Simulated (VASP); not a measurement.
# CdAg (P4/mmm) in VASP: further runs

The runs below take CdAg through single point, with r2SCAN.

Program: VASP 6.6.1. These are calculated values, not measurements. Logs are shortened: lines on timing, memory, paths and dates and some standing lists are left out, and cuts for length are marked.

### Step 1. The cell of the first run

It takes space group P4/mmm (No. 123, tetragonal). The conventional cell has a = 3.447 Å, b = 3.447 Å, c = 3.330 Å, α = 90.00°, β = 90.00°, γ = 90.00°. Cd (site symmetry 4/mmm) has 8 Ag at 2.95 Å and 6 Cd at 3.33 to 3.45 Å within 3.9 Å. Ag (site symmetry 4/mmm) has 8 Cd at 2.95 Å and 6 Ag at 3.33 to 3.45 Å within 3.9 Å.

### Step 2. Single point, r2SCAN (strain +0.0350 x Voigt [1, 1, 0, 0, 0, 0])

Contents of POSCAR:

```
CdAg
1.0
    3.4465500000      0.0000000000      0.0000000000
    0.0000000000      3.4465500000      0.0000000000
    0.0000000000      0.0000000000      3.3300000000
Cd Ag
1 1
Direct
    0.5000000000      0.5000000000      0.5000000000
    0.0000000000      0.0000000000      0.0000000000
```

Contents of INCAR.step1:

```
SYSTEM = CdAg
PREC = Accurate ; ENCUT = 520
ISMEAR = 0 ; SIGMA = 0.15
LREAL = .False. ; LASPH = .True.
NELM = 100 ; NBANDS = 18
GGA = PE ; ALGO = Normal
EDIFF = 1E-4 ; LWAVE = .True.
LCHARG = .False.
```

Contents of INCAR.step2:

```
SYSTEM = CdAg
PREC = Accurate ; ENCUT = 520
EDIFF = 1E-6 ; ISMEAR = 0
SIGMA = 0.15 ; LREAL = .False.
LASPH = .True. ; NELM = 100
ALGO = Normal ; ISIF = 2
LWAVE = .False. ; LCHARG = .False.
METAGGA = R2SCAN ; LMIXTAU = .True.
NBANDS = 18 ; ISTART = 1
```

Contents of KPOINTS:

```
Automatic mesh
0
Gamma
  14 14 14
  0 0 0
```

Potentials or basis: VASP PAW PBE potentials, release 64 (Cd, Ag).

Command:

```
$ cat potpaw_PBE.64/Cd/POTCAR potpaw_PBE.64/Ag/POTCAR > POTCAR
$ cp INCAR.step1 INCAR
$ mpirun -np 1 vasp_std > vasp.out
$ cp INCAR.step2 INCAR
$ mpirun -np 1 vasp_std > vasp.out
```

OUTCAR:

```text
SYSTEM = CdAg
   PREC = Accurate
   ENCUT = 520
   EDIFF = 1E-6
   ISMEAR = 0
   LREAL = .False.
   LASPH = .True.
   NELM = 100
   ISIF = 2
   METAGGA = R2SCAN
   ISTART = 1

 ion  position               nearest neighbor table
   1  0.500  0.500  0.500-   2 2.95   2 2.95   2 2.95   2 2.95   2 2.95   2 2.95   2 2.95   2 2.95

   2  0.000  0.000  0.000-   1 2.95   1 2.95   1 2.95   1 2.95   1 2.95   1 2.95   1 2.95   1 2.95

  LATTYP: Found a simple tetragonal cell.
 ALAT       =     3.4465500000
 C/A-ratio  =     0.9661835749

  Lattice vectors:

 A1 = (   3.4465500000,   0.0000000000,   0.0000000000)
 A2 = (   0.0000000000,   3.4465500000,   0.0000000000)
 A3 = (   0.0000000000,   0.0000000000,   3.3300000000)

Analysis of symmetry for initial positions (statically):
=====================================================================
 Subroutine PRICEL returns:
 Original cell was already a primitive cell.

 Routine SETGRP: Setting up the symmetry group for a
 simple tetragonal supercell.

 Subroutine GETGRP returns: Found 16 space group operations
 (whereof 16 operations were pure point group operations)
 out of a pool of 16 trial point group operations.

The static configuration has the point symmetry D_4h.

Analysis of symmetry for dynamics (positions and initial velocities):
=====================================================================
 Subroutine PRICEL returns:
 Original cell was already a primitive cell.

 Routine SETGRP: Setting up the symmetry group for a
 simple tetragonal supercell.

 Subroutine GETGRP returns: Found 16 space group operations
 (whereof 16 operations were pure point group operations)
 out of a pool of 16 trial point group operations.

The dynamic configuration has the point symmetry D_4h.

 Subroutine INISYM returns: Found 16 space group operations
 (whereof 16 operations are pure point group operations),
 and found     1 'primitive' translations

----------------------------------------------------------------------------------------

                                     Primitive cell

  volume of cell :      39.5561

  direct lattice vectors                    reciprocal lattice vectors
     3.446550000  0.000000000  0.000000000     0.290145218  0.000000000  0.000000000
     0.000000000  3.446550000  0.000000000     0.000000000  0.290145218  0.000000000
     0.000000000  0.000000000  3.330000000     0.000000000  0.000000000  0.300300300

  length of vectors
     3.446550000  3.446550000  3.330000000     0.290145218  0.290145218  0.300300300

  position of ions in fractional coordinates (direct lattice)
     0.500000000  0.500000000  0.500000000
     0.000000000  0.000000000  0.000000000

  ion indices of the primitive-cell ions
   primitive index   ion index
                 1           1
                 2           2

----------------------------------------------------------------------------------------

 KPOINTS: Automatic mesh

Automatic generation of k-mesh.
 Grid dimensions read from file:
 generate k-points for:   14   14   14

 Generating k-lattice:

  Cartesian coordinates                     Fractional coordinates (reciprocal lattice)
     0.020724658  0.000000000  0.000000000     0.071428571  0.000000000  0.000000000
     0.000000000  0.020724658  0.000000000     0.000000000  0.071428571  0.000000000
     0.000000000  0.000000000  0.021450021     0.000000000  0.000000000  0.071428571

  Length of vectors
     0.020724658  0.020724658  0.021450021

  Shift w.r.t. Gamma in fractional coordinates (k-lattice)
     0.000000000  0.000000000  0.000000000

 Subroutine IBZKPT returns following result:
 ===========================================

 Found    288 irreducible k-points:

 Following reciprocal coordinates:
            Coordinates               Weight
  0.000000  0.000000  0.000000      1.000000
  0.071429  0.000000  0.000000      4.000000
  0.142857  0.000000  0.000000      4.000000
  0.214286  0.000000  0.000000      4.000000
  0.285714  0.000000  0.000000      4.000000
  0.357143  0.000000  0.000000      4.000000
[... 16 lines left out ...]
  0.285714  0.214286  0.000000      8.000000
  0.357143  0.214286  0.000000      8.000000
 [... further k-points ...]
   k-points           NKPTS =    288   k-points in BZ     NKDIM =    288   number of bands    NBANDS=     18
   number of dos      NEDOS =    301   number of ions     NIONS =      2
   total plane-waves  NPLWV =  21952
   dimension x,y,z NGX =    28 NGY =   28 NGZ =   28
   dimension x,y,z NGXF=    56 NGYF=   56 NGZF=   56
   ions per type =               1   1
   NGX,Y,Z   is equivalent  to a cutoff of  13.51, 13.51, 13.98 a.u.
   NGXF,Y,Z  is equivalent  to a cutoff of  27.01, 27.01, 27.96 a.u.
 SYSTEM =  CdAg
   PREC   = accura    normal or accurate (medium, high low for compatibility)
   ISTART =      1    job   : 0-new  1-cont  2-samecut
   ICHARG =      0    charge: 1-file 2-atom 10-const
   ISPIN  =      1    spin polarized calculation?
   LNONCOLLINEAR =      F non collinear calculations
   LSORBIT =      F    spin-orbit coupling
   LASPH  =      T    aspherical Exc in radial PAW
   ENCUT  =  520.0 eV  38.22 Ry    6.18 a.u.   6.41  6.41  6.19*2*pi/ulx,y,z
   NELM   =    100;   NELMIN=  2; NELMDL=  0     # of ELM steps
   EDIFF  = 0.1E-05   stopping-criterion for ELM
   LREAL  =      F    real-space projection
[... 7 lines left out ...]
   TEBEG  =    0.0;   TEEND  =   0.0 temperature during run
   PSTRESS=    0.0 pullay stress
   NELECT =      23.0000    total number of electrons
   NUPDOWN=      -1.0000    fix difference up-down
   EMIN   =  10.00;   EMAX   =-10.00  energy-range for DOS
   EFERMI =   0.00;   METHOD = LEGACY
   ISMEAR =     0;   SIGMA  =   0.15  broadening in eV -4-tet -1-fermi 0-gaus
   EFERMI_NEDOS =   21; number of points for ismear=-14 and -15
   IALGO  =     38    algorithm
   IMIX   =      4    mixing-type and parameters
     AMIX     =   0.40;   BMIX     =  1.00
     AMIX_MAG =   1.60;   BMIX_MAG =  1.00
  volume/ion in A,a.u.               =      19.78       133.47
  Fermi-wavevector in a.u.,A,eV,Ry     =   1.366406  2.582132 25.402953  1.867064
  Thomas-Fermi vector in A             =   2.492549
   LORBIT       =      0    0 simple, 1 ext, 2 COOP (PROOUT), +10 PAW based schemes
   METAGGA = R2SCAN    functional components
   LHFCALC =     F    Hartree Fock is set to
   AEXX    =    0.0000 exact exchange contribution
   IVDW    =     0    specifies the selected vdW correction
   LEPSILON=     F    determine dielectric tensor
   LRPA    =     F    only Hartree local field effects (RPA)
 non-spin polarized calculation
 Gauss-broadening in eV      SIGMA  =   0.15
  energy-cutoff  :      520.00
  volume of cell :       39.56
 maximum number of plane-waves:      1086
 NGX is ok and might be reduce to    28
   NGX = 13   NGY = 13   NGZ = 13

 number of electron      23.0000008 magnetization

 Free energy of the ion-electron system (eV)
  ---------------------------------------------------
  ext. energy  EPLUGINS =         0.00000000
  ---------------------------------------------------
  free energy    TOTEN  =       -41.55331895 eV

  energy without entropy =      -41.54730891  energy(sigma->0) =      -41.55031393

 E-fermi :   5.1582     XC(G=0): -12.2307

 val. band max:        5.1500938601   @ k =   0.4286   0.2143   0.3571
 cond. band min:       5.1668992500   @ k =   0.2857   0.0000   0.3571
 fundamental gap:      0.0168053899
 Fermi energy:         5.1582392766

 k-point     1 :       0.0000    0.0000    0.0000
  band No.  band energies     occupation
      1      -4.5869      2.00000
      2      -4.5477      2.00000
      3      -3.9896      2.00000
      4      -3.9396      2.00000
      5      -3.9396      2.00000
      6      -3.4508      2.00000
[... 10 lines left out ...]
     17      16.1473      0.00000
     18      22.2307      0.00000

 k-point     2 :       0.0714    0.0000    0.0000
  band No.  band energies     occupation
      1      -4.5767      2.00000
      2      -4.5278      2.00000
      3      -3.9946      2.00000
      4      -3.9447      2.00000
      5      -3.9354      2.00000
      6      -3.3743      2.00000
[... 10 lines left out ...]
     17      16.2022      0.00000
     18      21.8671      0.00000

 k-point     3 :       0.1429    0.0000    0.0000
  band No.  band energies     occupation
      1      -4.5518      2.00000
      2      -4.4699      2.00000
      3      -4.0086      2.00000
      4      -3.9590      2.00000
      5      -3.9234      2.00000
      6      -3.1450      2.00000
[... 10 lines left out ...]
     17      17.4121      0.00000
     18      21.0673      0.00000

 k-point     4 :       0.2143    0.0000    0.0000
  band No.  band energies     occupation
      1      -4.5177      2.00000
      2      -4.3860      2.00000
      3      -4.0287      2.00000
      4      -3.9796      2.00000
      5      -3.9060      2.00000
      6      -2.7660      2.00000
[... 10 lines left out ...]
     17      19.4117      0.00000
     18      20.1676      0.00000

 k-point     5 :       0.2857    0.0000    0.0000
  band No.  band energies     occupation
      1      -4.4800      2.00000
      2      -4.2944      2.00000
      3      -4.0509      2.00000
      4      -4.0024      2.00000
      5      -3.8865      2.00000
      6      -2.2517      2.00000
[... 10 lines left out ...]
     17      19.2322      0.00000
     18      19.2741      0.00000

 k-point     6 :       0.3571    0.0000    0.0000
  band No.  band energies     occupation
      1      -4.4456      2.00000
      2      -4.2129      2.00000
      3      -4.0708      2.00000
      4      -4.0228      2.00000
      5      -3.8687      2.00000
      6      -1.6437      2.00000
[... 10 lines left out ...]
     17      17.8567      0.00000
     18      18.3835      0.00000

 k-point     7 :       0.4286    0.0000    0.0000
  band No.  band energies     occupation
      1      -4.4216      2.00000
      2      -4.1569      2.00000
      3      -4.0845      2.00000
      4      -4.0368      2.00000
      5      -3.8563      2.00000
      6      -1.0651      2.00000
[... 10 lines left out ...]
     17      16.7702      0.00000
     18      17.4411      0.00000

 k-point     8 :       0.5000    0.0000    0.0000
  band No.  band energies     occupation
      1      -4.4129      2.00000
      2      -4.1370      2.00000
      3      -4.0894      2.00000
      4      -4.0418      2.00000
      5      -3.8519      2.00000
      6      -0.8042      2.00000
[... 10 lines left out ...]
     17      16.3512      0.00000
     18      16.8970      0.00000
[... 229 lines left out ...]
     17      18.4537      0.00000
     18      18.9769      0.00000

 k-point    20 :       0.4286    0.1429    0.0000
  band No.  band energies     occupation
      1      -4.3966      2.00000
      2      -4.1925      2.00000
      3      -4.0827      2.00000
      4      -4.0603      2.00000
      5      -3.9154      2.00000
      6      -0.8501      2.00000
[... 10 lines left out ...]
     17      17.6530      0.00000
     18      18.3268      0.00000

 k-point    21 :       0.5000    0.1429    0.0000
  band No.  band energies     occupation
      1      -4.3893      2.00000
      2      -4.1999      2.00000
      3      -4.0653      2.00000
      4      -4.0631      2.00000
      5      -3.9154      2.00000
      6      -0.5418      2.00000
[... 10 lines left out ...]
     17      17.1541      0.00000
     18      18.0340      0.00000

 k-point    22 :       0.2143    0.2143    0.0000
  band No.  band energies     occupation
      1      -4.4500      2.00000
      2      -4.2300      2.00000
      3      -4.1584      2.00000
      4      -4.0252      2.00000
      5      -3.9318      2.00000
      6      -2.0782      2.00000
[... 10 lines left out ...]
     17      19.5161      0.00000
     18      20.1591      0.00000

 k-point    23 :       0.2857    0.2143    0.0000
  band No.  band energies     occupation
      1      -4.4225      2.00000
      2      -4.2173      2.00000
      3      -4.1341      2.00000
      4      -4.0496      2.00000
      5      -3.9486      2.00000
      6      -1.6140      2.00000
[... 10 lines left out ...]
     17      19.6279      0.00000
     18      20.0973      0.00000

 k-point    24 :       0.3571    0.2143    0.0000
  band No.  band energies     occupation
      1      -4.3997      2.00000
      2      -4.2649      2.00000
      3      -4.0709      2.00000
      4      -4.0488      2.00000
      5      -3.9647      2.00000
      6      -1.1346      2.00000
[... 10 lines left out ...]
     17      18.9198      0.00000
     18      19.1335      0.00000

 [... further k-points ...]

------------------------ aborting loop because EDIFF is reached ----------------------------------------

  FORCE on cell =-STRESS in cart. coord.  units (eV):
  Direction    XX          YY          ZZ          XY          YZ          ZX
  --------------------------------------------------------------------------------------
  -------------------------------------------------------------------------------------
  Total       -0.9664518     -0.9664518     -0.9037321      0.0000000      0.0000000      0.0000000
  in kB      -39.1450958    -39.1450958    -36.6047028      0.0000000      0.0000000      0.0000000
  external PRESSURE =     -38.2982982 kB  Pullay stress =       0.0000000 kB

 VOLUME and BASIS-vectors are now :
 -----------------------------------------------------------------------------
  energy-cutoff  :      520.00
  volume of cell :       39.56
      direct lattice vectors                 reciprocal lattice vectors
     3.446550000  0.000000000  0.000000000     0.290145218  0.000000000  0.000000000
     0.000000000  3.446550000  0.000000000     0.000000000  0.290145218  0.000000000
     0.000000000  0.000000000  3.330000000     0.000000000  0.000000000  0.300300300

 POSITION                                       TOTAL-FORCE (eV/Angst)
 -----------------------------------------------------------------------------------
      1.72327      1.72327      1.66500         0.000000      0.000000      0.000000
      0.00000      0.00000      0.00000         0.000000      0.000000      0.000000
 -----------------------------------------------------------------------------------
    total drift:                                0.000000      0.000000      0.000000

  FREE ENERGIE OF THE ION-ELECTRON SYSTEM (eV)
  ---------------------------------------------------
  free  energy   TOTEN  =       -41.5533189456 eV

  energy  without entropy=      -41.5473089126  energy(sigma->0) =      -41.55031393
```

Wall time 5.8 min (1 thread of Intel Xeon Platinum 8488C (Sapphire Rapids), shared host); peak memory 0.34 GiB.

What came out:

- Free energy: -41.5533 eV
- Pressure: -3.8 GPa
- Band gap on the k mesh: zero (an odd number of electrons rules out a gap without spin polarisation)

Levels at points of the mesh, in eV from the Fermi level:
| k point | band 9 | band 10 | band 11 | band 12 | band 13 | band 14 | band 15 | band 16 |
| --- | --- | --- | --- | --- | --- | --- | --- | --- |
| (0.00, 0.00, 0.00) | -4.55 | -4.52 | -4.52 | 4.84 | 4.84 | 5.82 | 9.08 | 10.26 |
| (0.50, 0.00, 0.00) | -5.02 | -4.79 | -4.64 | -3.08 | 9.83 | 10.24 | 10.72 | 10.97 |
| (0.50, 0.50, 0.00) | -4.62 | -4.34 | -1.41 | -1.41 | 0.93 | 1.47 | 11.82 | 12.50 |
| (0.00, 0.00, 0.50) | -5.14 | -4.69 | -4.45 | -2.78 | 10.14 | 10.14 | 10.52 | 10.52 |
| (0.50, 0.00, 0.50) | -4.64 | -4.27 | -1.27 | -1.20 | 1.25 | 1.81 | 11.09 | 11.85 |
| (0.50, 0.50, 0.50) | -4.31 | -4.23 | 2.34 | 3.97 | 4.03 | 4.18 | 4.18 | 4.27 |

Caveat: the cell differs from its parent crystal (strain +0.0350 x Voigt [1, 1, 0, 0, 0, 0]); the cell stands under tension; the PAW data sets were made with another functional, which shifts forces and pressure a little.

(Part 1 of 2 ends here.)

The gap in the log of VASP goes by the Fermi energy; the results here count the filled bands.